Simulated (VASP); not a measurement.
Here is a VASP 6.6.1 calculation.

File INCAR:

```
PREC     = Accurate       # precision mode
ENCUT    = 520            # plane-wave cutoff, eV
EDIFF    = 1E-6           # SCF threshold, eV
ISMEAR   = 1              # smearing method
SIGMA    = 0.01           # smearing width, eV
LREAL    = False          # projectors in reciprocal space
LASPH    = True           # aspherical terms in the spheres
NELM     = 100            # most SCF steps
ALGO     = Normal         # electronic algorithm
ISIF     = 2              # what is computed and relaxed
LWAVE    = False          # write WAVECAR
LCHARG   = False          # write CHGCAR
GGA      = PS             # functional
NBANDS   = 33             # bands
```

File KPOINTS:

```
regular mesh
0
Gamma
  2 2 2
```

File POSCAR:

```
BaSrI4
1.0
    5.6811785552      0.0000000000      0.0000000000
    0.0000000000      5.6811785552      0.0000000000
    0.0000000000      0.0000000000      8.0799887685
Ba Sr I
1 1 4
Direct
    0.5000000000      0.5000000000      0.0000000000
    0.0000000000      0.0000000000      0.5000000000
    0.0000000000      0.5000000000      0.2573251034
    0.5000000000      0.0000000000      0.2573251034
    0.0000000000      0.5000000000      0.7426748966
    0.5000000000      0.0000000000      0.7426748966
```

Potentials or basis: VASP PAW PBE potentials, release 64 (Ba_sv, Sr_sv, I).

Launch:

```sh
$ cat potpaw_PBE.64/Ba_sv/POTCAR potpaw_PBE.64/Sr_sv/POTCAR potpaw_PBE.64/I/POTCAR > POTCAR
$ mpirun -np 1 vasp_std > vasp.out
```

**Question.** Predict the band gap on the k mesh.

**Answer.** 2.88 eV, direct.

**Question.** Predict the pressure.

**Answer.** 0.2 GPa.

**Question.** Predict the largest force.

**Answer.** 0.033 eV/Å.

Forces in eV/Å, atoms in the order of the input:
```
Ba   0.000  0.000  0.000
Sr   0.000  0.000  0.000
I    0.000  0.000  0.033
I    0.000  0.000  0.033
I    0.000  0.000 -0.033
I    0.000  0.000 -0.033
```

Caveat: the k points lie up to 0.55 Å⁻¹ apart; the PAW data sets were made with another functional, which shifts forces and pressure a little; spin-orbit coupling is left out, which moves the levels of the heavy elements. A k mesh can miss the band edges.

The PBEsol single point behind this (6 atoms in its input) needed 35 s (wall time) on one MPI rank of Intel Xeon Platinum 8559C (Emerald Rapids). The host was shared, so the time is rough.
